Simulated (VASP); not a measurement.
# TlAgI2 (I4/mcm) in VASP: notebook

The runs below take TlAgI2 through single point, with PBE+D3(BJ).

All numbers are computed with VASP 6.6.1; they aren't measurements. Logs are shortened: lines on timing, memory, paths and dates and some standing lists are left out, and cuts for length are marked.

### 1 The structure

Symmetry: I4/mcm, No. 140, tetragonal system. Conventional cell: a = 8.340 Å, b = 8.340 Å, c = 7.660 Å, α = 90.00°, β = 90.00°, γ = 90.00°. Around Tl (site symmetry 422) lie 8 I at 3.61 Å and 2 Tl at 3.83 Å. Ag (site symmetry -42m) is surrounded by 4 I at 2.88 Å. I (site symmetry m2m) is surrounded by 2 Ag at 2.88 Å.

### 2 Single point, PBE+D3(BJ) (the database's cell and atoms)

Contents of INCAR:

```
SYSTEM = TlAgI2
PREC = Accurate ; ENCUT = 520
EDIFF = 1E-7 ; ISMEAR = 0
SIGMA = 0.02 ; LREAL = .FALSE.
LASPH = .TRUE. ; NELM = 100
ALGO = Fast ; ISIF = 2
LWAVE = .FALSE. ; LCHARG = .FALSE.
GGA = PE ; IVDW = 12
NBANDS = 48
```

Contents of KPOINTS:

```
Automatic mesh
0
G
  6 6 6
  0 0 0
```

Contents of POSCAR:

```
TlAgI2
1.0
   -4.1700000000      4.1700000000      3.8300000000
    4.1700000000     -4.1700000000      3.8300000000
    4.1700000000      4.1700000000     -3.8300000000
Tl Ag I
2 2 4
Direct
    0.2500000000      0.2500000000      0.0000000000
    0.7500000000      0.7500000000      0.0000000000
    0.2500000000      0.7500000000      0.5000000000
    0.7500000000      0.2500000000      0.5000000000
    0.6820000000      0.1820000000      0.8640000000
    0.1820000000      0.3180000000      0.5000000000
    0.3180000000      0.8180000000      0.1360000000
    0.8180000000      0.6820000000      0.5000000000
```

Potentials or basis: VASP PAW PBE potentials, release 64 (Tl_d, Ag, I).

On the command line:

```sh
$ cat potpaw_PBE.64/Tl_d/POTCAR potpaw_PBE.64/Ag/POTCAR potpaw_PBE.64/I/POTCAR > POTCAR
$ mpirun -np 1 vasp_std > vasp.out
```

OUTCAR:

```text
SYSTEM = TlAgI2
   PREC = Accurate
   ENCUT = 520
   EDIFF = 1E-7
   ISMEAR = 0
   LREAL = .FALSE.
   LASPH = .TRUE.
   NELM = 100
   ISIF = 2
   GGA = PE
   IVDW = 12
 IVDW          = 12

 ion  position               nearest neighbor table
   1  0.250  0.250  0.000-   7 3.61   5 3.61   6 3.61   6 3.61   8 3.61   8 3.61   7 3.61   5 3.61
                             2 3.83   2 3.83
   2  0.750  0.750  0.000-   7 3.61   5 3.61   8 3.61   8 3.61   6 3.61   6 3.61   5 3.61   7 3.61
                             1 3.83   1 3.83
   3  0.250  0.750  0.500-   7 2.88   5 2.88   6 2.88   8 2.88
   4  0.750  0.250  0.500-   5 2.88   7 2.88   6 2.88   8 2.88
   5  0.682  0.182  0.864-   4 2.88   3 2.88   1 3.61   2 3.61   1 3.61   2 3.61
   6  0.182  0.318  0.500-   3 2.88   4 2.88   1 3.61   1 3.61   2 3.61   2 3.61
   7  0.318  0.818  0.136-   3 2.88   4 2.88   1 3.61   2 3.61   1 3.61   2 3.61
   8  0.818  0.682  0.500-   3 2.88   4 2.88   2 3.61   2 3.61   1 3.61   1 3.61

  LATTYP: Found a body centered tetragonal cell.
 ALAT       =     8.3400000000
 C/A-ratio  =     0.9184652278

  Lattice vectors:

 A1 = (  -4.1700000000,   4.1700000000,   3.8300000000)
 A2 = (   4.1700000000,  -4.1700000000,   3.8300000000)
 A3 = (   4.1700000000,   4.1700000000,  -3.8300000000)

Analysis of symmetry for initial positions (statically):
=====================================================================
 Subroutine PRICEL returns:
 Original cell was already a primitive cell.

 Routine SETGRP: Setting up the symmetry group for a
 body centered tetragonal supercell.

 Subroutine GETGRP returns: Found 16 space group operations
 (whereof  8 operations were pure point group operations)
 out of a pool of 16 trial point group operations.

The static configuration has the point symmetry C_4h.
 The point group associated with its full space group is D_4h.

Analysis of symmetry for dynamics (positions and initial velocities):
=====================================================================
 Subroutine PRICEL returns:
 Original cell was already a primitive cell.

 Routine SETGRP: Setting up the symmetry group for a
 body centered tetragonal supercell.

 Subroutine GETGRP returns: Found 16 space group operations
 (whereof  8 operations were pure point group operations)
 out of a pool of 16 trial point group operations.

The dynamic configuration has the point symmetry C_4h.
 The point group associated with its full space group is D_4h.

 Subroutine INISYM returns: Found 16 space group operations
 (whereof  8 operations are pure point group operations),
 and found     1 'primitive' translations

----------------------------------------------------------------------------------------

                                     Primitive cell

  volume of cell :     266.3979

  direct lattice vectors                    reciprocal lattice vectors
    -4.170000000  4.170000000  3.830000000     0.000000000  0.119904077  0.130548303
     4.170000000 -4.170000000  3.830000000     0.119904077  0.000000000  0.130548303
     4.170000000  4.170000000 -3.830000000     0.119904077  0.119904077  0.000000000

  length of vectors
     7.031834753  7.031834753  7.031834753     0.177256444  0.177256444  0.169569972

  position of ions in fractional coordinates (direct lattice)
     0.250000000  0.250000000  0.000000000
     0.750000000  0.750000000  0.000000000
     0.250000000  0.750000000  0.500000000
     0.750000000  0.250000000  0.500000000
     0.682000000  0.182000000  0.864000000
     0.182000000  0.318000000  0.500000000
     0.318000000  0.818000000  0.136000000
     0.818000000  0.682000000  0.500000000

  ion indices of the primitive-cell ions
   primitive index   ion index
                 1           1
                 2           2
                 3           3
                 4           4
                 5           5
                 6           6
                 7           7
                 8           8

----------------------------------------------------------------------------------------

 KPOINTS: Automatic mesh

Automatic generation of k-mesh.
 Grid dimensions read from file:
 generate k-points for:    6    6    6

 Generating k-lattice:

  Cartesian coordinates                     Fractional coordinates (reciprocal lattice)
     0.000000000  0.019984013  0.021758050     0.166666667  0.000000000 -0.000000000
     0.019984013  0.000000000  0.021758050     0.000000000  0.166666667 -0.000000000
     0.019984013  0.019984013  0.000000000     0.000000000  0.000000000  0.166666667

  Length of vectors
     0.029542741  0.029542741  0.028261662

  Shift w.r.t. Gamma in fractional coordinates (k-lattice)
     0.000000000  0.000000000  0.000000000

 Subroutine IBZKPT returns following result:
 ===========================================

 Found     30 irreducible k-points:

 Following reciprocal coordinates:
            Coordinates               Weight
  0.000000  0.000000  0.000000      1.000000
  0.166667 -0.000000  0.000000      8.000000
  0.333333 -0.000000  0.000000      8.000000
  0.500000  0.000000  0.000000      4.000000
  0.166667  0.166667  0.000000      8.000000
  0.333333  0.166667  0.000000     16.000000
[... 16 lines left out ...]
 -0.333333 -0.333333  0.166667      8.000000
 -0.166667 -0.333333  0.166667      8.000000
 [... further k-points ...]
   k-points           NKPTS =     30   k-points in BZ     NKDIM =     30   number of bands    NBANDS=     48
   number of dos      NEDOS =    301   number of ions     NIONS =      8
   total plane-waves  NPLWV = 157464
   dimension x,y,z NGX =    54 NGY =   54 NGZ =   54
   dimension x,y,z NGXF=   108 NGYF=  108 NGZF=  108
   ions per type =               2   2   4
   NGX,Y,Z   is equivalent  to a cutoff of  12.77, 12.77, 12.77 a.u.
   NGXF,Y,Z  is equivalent  to a cutoff of  25.53, 25.53, 25.53 a.u.
 SYSTEM =  TlAgI2
   PREC   = accura    normal or accurate (medium, high low for compatibility)
   ISTART =      0    job   : 0-new  1-cont  2-samecut
   ICHARG =      2    charge: 1-file 2-atom 10-const
   ISPIN  =      1    spin polarized calculation?
   LNONCOLLINEAR =      F non collinear calculations
   LSORBIT =      F    spin-orbit coupling
   LASPH  =      T    aspherical Exc in radial PAW
   ENCUT  =  520.0 eV  38.22 Ry    6.18 a.u.  13.07 13.07 13.07*2*pi/ulx,y,z
   NELM   =    100;   NELMIN=  2; NELMDL= -5     # of ELM steps
   EDIFF  = 0.1E-06   stopping-criterion for ELM
   LREAL  =      F    real-space projection
   EDIFFG = 0.1E-05   stopping-criterion for IOM
   NSW    =      0    number of steps for IOM
   IBRION =     -1    ionic relax: 0-MD 1-quasi-New 2-CG
   NFREE  =      0    steps in history (QN), initial steepest desc. (CG)
   ISIF   =      2    stress and relaxation
   ISYM   =      2    0-nonsym 1-usesym 2-fastsym
   POTIM  = 0.5000    time-step for ionic-motion
   TEBEG  =    0.0;   TEEND  =   0.0 temperature during run
   PSTRESS=    0.0 pullay stress
   NELECT =      76.0000    total number of electrons
   NUPDOWN=      -1.0000    fix difference up-down
   EMIN   =  10.00;   EMAX   =-10.00  energy-range for DOS
   EFERMI =   0.00;   METHOD = LEGACY
   ISMEAR =     0;   SIGMA  =   0.02  broadening in eV -4-tet -1-fermi 0-gaus
   EFERMI_NEDOS =   21; number of points for ismear=-14 and -15
   IALGO  =     68    algorithm
   IMIX   =      4    mixing-type and parameters
     AMIX     =   0.40;   BMIX     =  1.00
     AMIX_MAG =   1.60;   BMIX_MAG =  1.00
  volume/ion in A,a.u.               =      33.30       224.72
  Fermi-wavevector in a.u.,A,eV,Ry     =   1.077711  2.036579 15.802643  1.161461
  Thomas-Fermi vector in A             =   2.213630
   LORBIT       =      0    0 simple, 1 ext, 2 COOP (PROOUT), +10 PAW based schemes
   GGA     = PE    functional components
   LHFCALC =     F    Hartree Fock is set to
   AEXX    =    0.0000 exact exchange contribution
   IVDW    =    12    specifies the selected vdW correction
   LEPSILON=     F    determine dielectric tensor
   LRPA    =     F    only Hartree local field effects (RPA)
 non-spin polarized calculation
 RMM-DIIS sequential band-by-band and
 Gauss-broadening in eV      SIGMA  =   0.02
  energy-cutoff  :      520.00
  volume of cell :      266.40
 maximum number of plane-waves:      7220
 NGX is ok and might be reduce to    54
   NGX = 27   NGY = 27   NGZ = 27

 number of electron      75.9999996 magnetization

 Free energy of the ion-electron system (eV)
  ---------------------------------------------------
  ext. energy  EPLUGINS =         0.00000000
  ---------------------------------------------------
  free energy    TOTEN  =       -19.47969868 eV

  energy without entropy =      -19.47969868  energy(sigma->0) =      -19.47969868

 E-fermi :   3.8919     XC(G=0):  -9.0360

 val. band max:        3.8050360472   @ k =   0.5000   0.5000   0.5000
 cond. band min:       5.2355498102   @ k =   0.5000   0.5000   0.5000
 fundamental gap:      1.4305137630
 Fermi energy:         3.8918632605

 k-point     1 :       0.0000    0.0000    0.0000
  band No.  band energies     occupation
      1      -8.4683      2.00000
      2      -8.0027      2.00000
      3      -7.9227      2.00000
      4      -7.9227      2.00000
      5      -6.7608      2.00000
      6      -6.6107      2.00000
[... 40 lines left out ...]
     47      10.1638      0.00000
     48      10.9621      0.00000

 k-point     2 :       0.1667   -0.0000    0.0000
  band No.  band energies     occupation
      1      -8.4223      2.00000
      2      -8.0032      2.00000
      3      -7.9397      2.00000
      4      -7.9282      2.00000
      5      -6.7465      2.00000
      6      -6.6178      2.00000
[... 1114 lines left out ...]
 k-point    24 :      -0.1667   -0.3333    0.1667
  band No.  band energies     occupation
      1      -8.2532      2.00000
      2      -8.0278      2.00000
      3      -7.9935      2.00000
      4      -7.9467      2.00000
      5      -6.6553      2.00000
      6      -6.6529      2.00000
[... 40 lines left out ...]
     47       9.3541      0.00000
     48       9.4634      0.00000

 [... further k-points ...]

------------------------ aborting loop because EDIFF is reached ----------------------------------------

 Edisp (eV)   -2.76432

 E8    (eV) :    -1.2866

  FORCE on cell =-STRESS in cart. coord.  units (eV):
  Direction    XX          YY          ZZ          XY          YZ          ZX
  --------------------------------------------------------------------------------------
  -------------------------------------------------------------------------------------
  Total      -0.89335    -0.89335    -0.60451     0.00000    -0.00000     0.00000
  in kB      -5.37278    -5.37278    -3.63568     0.00000    -0.00000     0.00000
  external pressure =       -4.79 kB  Pullay stress =        0.00 kB

 VOLUME and BASIS-vectors are now :
 -----------------------------------------------------------------------------
  energy-cutoff  :      520.00
  volume of cell :      266.40
      direct lattice vectors                 reciprocal lattice vectors
    -4.170000000  4.170000000  3.830000000     0.000000000  0.119904077  0.130548303
     4.170000000 -4.170000000  3.830000000     0.119904077  0.000000000  0.130548303
     4.170000000  4.170000000 -3.830000000     0.119904077  0.119904077  0.000000000

 POSITION                                       TOTAL-FORCE (eV/Angst)
 -----------------------------------------------------------------------------------
      0.00000      0.00000      1.91500        -0.000000     -0.000000      0.000000
      0.00000      0.00000      5.74500        -0.000000      0.000000      0.000000
      4.17000      0.00000      1.91500        -0.000000      0.000000      0.000000
      0.00000      4.17000      1.91500        -0.000000      0.000000      0.000000
      1.51788      5.68788      0.00000        -0.022667     -0.022667      0.000000
      2.65212      1.51788      0.00000         0.022667     -0.022667      0.000000
      2.65212     -1.51788      3.83000         0.022667      0.022667      0.000000
      1.51788      2.65212      3.83000        -0.022667      0.022667     -0.000000
 -----------------------------------------------------------------------------------
    total drift:                                0.000000     -0.000000      0.000000

  FREE ENERGIE OF THE ION-ELECTRON SYSTEM (eV)
  ---------------------------------------------------
  free  energy   TOTEN  =       -22.2440184628 eV

  energy  without entropy=      -22.2440184628  energy(sigma->0) =      -22.24401846
```

It took 6.4 min on 1 thread of AMD EPYC 9R45 (Zen 5), shared host; peak memory 0.58 GiB.

What came out:

```
Free energy                : -22.2440 eV
Pressure                   : -0.5 GPa
Largest force              : 0.032 eV/Å
Band gap on the k mesh     : 1.43 eV, direct
Dispersion energy per atom : -0.346 eV
```

Forces in eV/Å, atoms in the order of the input:
```
Tl   0.000  0.000  0.000
Tl   0.000  0.000  0.000
Ag   0.000  0.000  0.000
Ag   0.000  0.000  0.000
I   -0.023 -0.023  0.000
I    0.023 -0.023  0.000
I    0.023  0.023  0.000
I   -0.023  0.023  0.000
```

Caveat: spin-orbit coupling is left out, which as a rule narrows the gap of such compounds by several tenths of an eV. A k mesh can miss the band edges.

### 3 Single point, PBE+D3(BJ)

Contents of INCAR:

```
SYSTEM = TlAgI2
PREC = Accurate ; ENCUT = 520
EDIFF = 1E-6 ; ISMEAR = 0
SIGMA = 0.1 ; LREAL = .FALSE.
LASPH = .TRUE. ; NELM = 100
ALGO = Fast ; ISIF = 2
LWAVE = .FALSE. ; LCHARG = .TRUE.
GGA = PE ; IVDW = 12
LELF = .TRUE. ; LVHAR = .TRUE.
NBANDS = 48
```

Contents of KPOINTS:

```
regular mesh
0
G
  4 4 4
  0 0 0
```

POSCAR is that of step 2.

Potentials or basis: VASP PAW PBE potentials, release 64 (Tl_d, Ag, I).

On the command line:

```sh
$ cat potpaw_PBE.64/Tl_d/POTCAR potpaw_PBE.64/Ag/POTCAR potpaw_PBE.64/I/POTCAR > POTCAR
$ mpirun -np 1 vasp_std > vasp.out
```

Run time: 2.5 min. Hardware: 1 thread of AMD EPYC 9R45 (Zen 5), shared host; peak memory 0.46 GiB.

It converged, with:

```yaml
Free_energy: -22.2427 eV
Pressure: -0.5 GPa
Largest_force: 0.032 eV/Å
Band_gap_on_the_k_mesh: 1.43 eV, direct
Dispersion_energy_per_atom: -0.346 eV
```

Forces in eV/Å, atoms in the order of the input:
```
Tl   0.000  0.000  0.000
Tl   0.000  0.000  0.000
Ag   0.000  0.000  0.000
Ag   0.000  0.000  0.000
I   -0.023 -0.023  0.000
I    0.023 -0.023  0.000
I    0.023  0.023  0.000
I   -0.023  0.023  0.000
```

Stress tensor (GPa, compression positive):
```
-0.53  0.00  0.00
 0.00 -0.53  0.00
 0.00  0.00 -0.36
```

Levels at points of the mesh, in eV from the valence-band top:
| k point | band 36 | band 37 | band 38 | band 39 | band 40 | band 41 |
| --- | --- | --- | --- | --- | --- | --- |
| (0.00, 0.00, 0.00) | -0.49 | -0.44 | -0.44 | 3.05 | 3.65 | 3.65 |
| (0.50, 0.00, 0.00) | -0.79 | -0.47 | -0.47 | 3.05 | 3.05 | 3.30 |
| (0.50, 0.50, 0.00) | -0.62 | -0.57 | -0.15 | 2.47 | 2.82 | 2.98 |
| (0.50, 0.50, 0.50) | -0.38 | -0.38 | 0.00 | 1.43 | 2.95 | 2.95 |

Caveat: spin-orbit coupling is left out, which as a rule narrows the gap of such compounds by several tenths of an eV. A k mesh can miss the band edges.
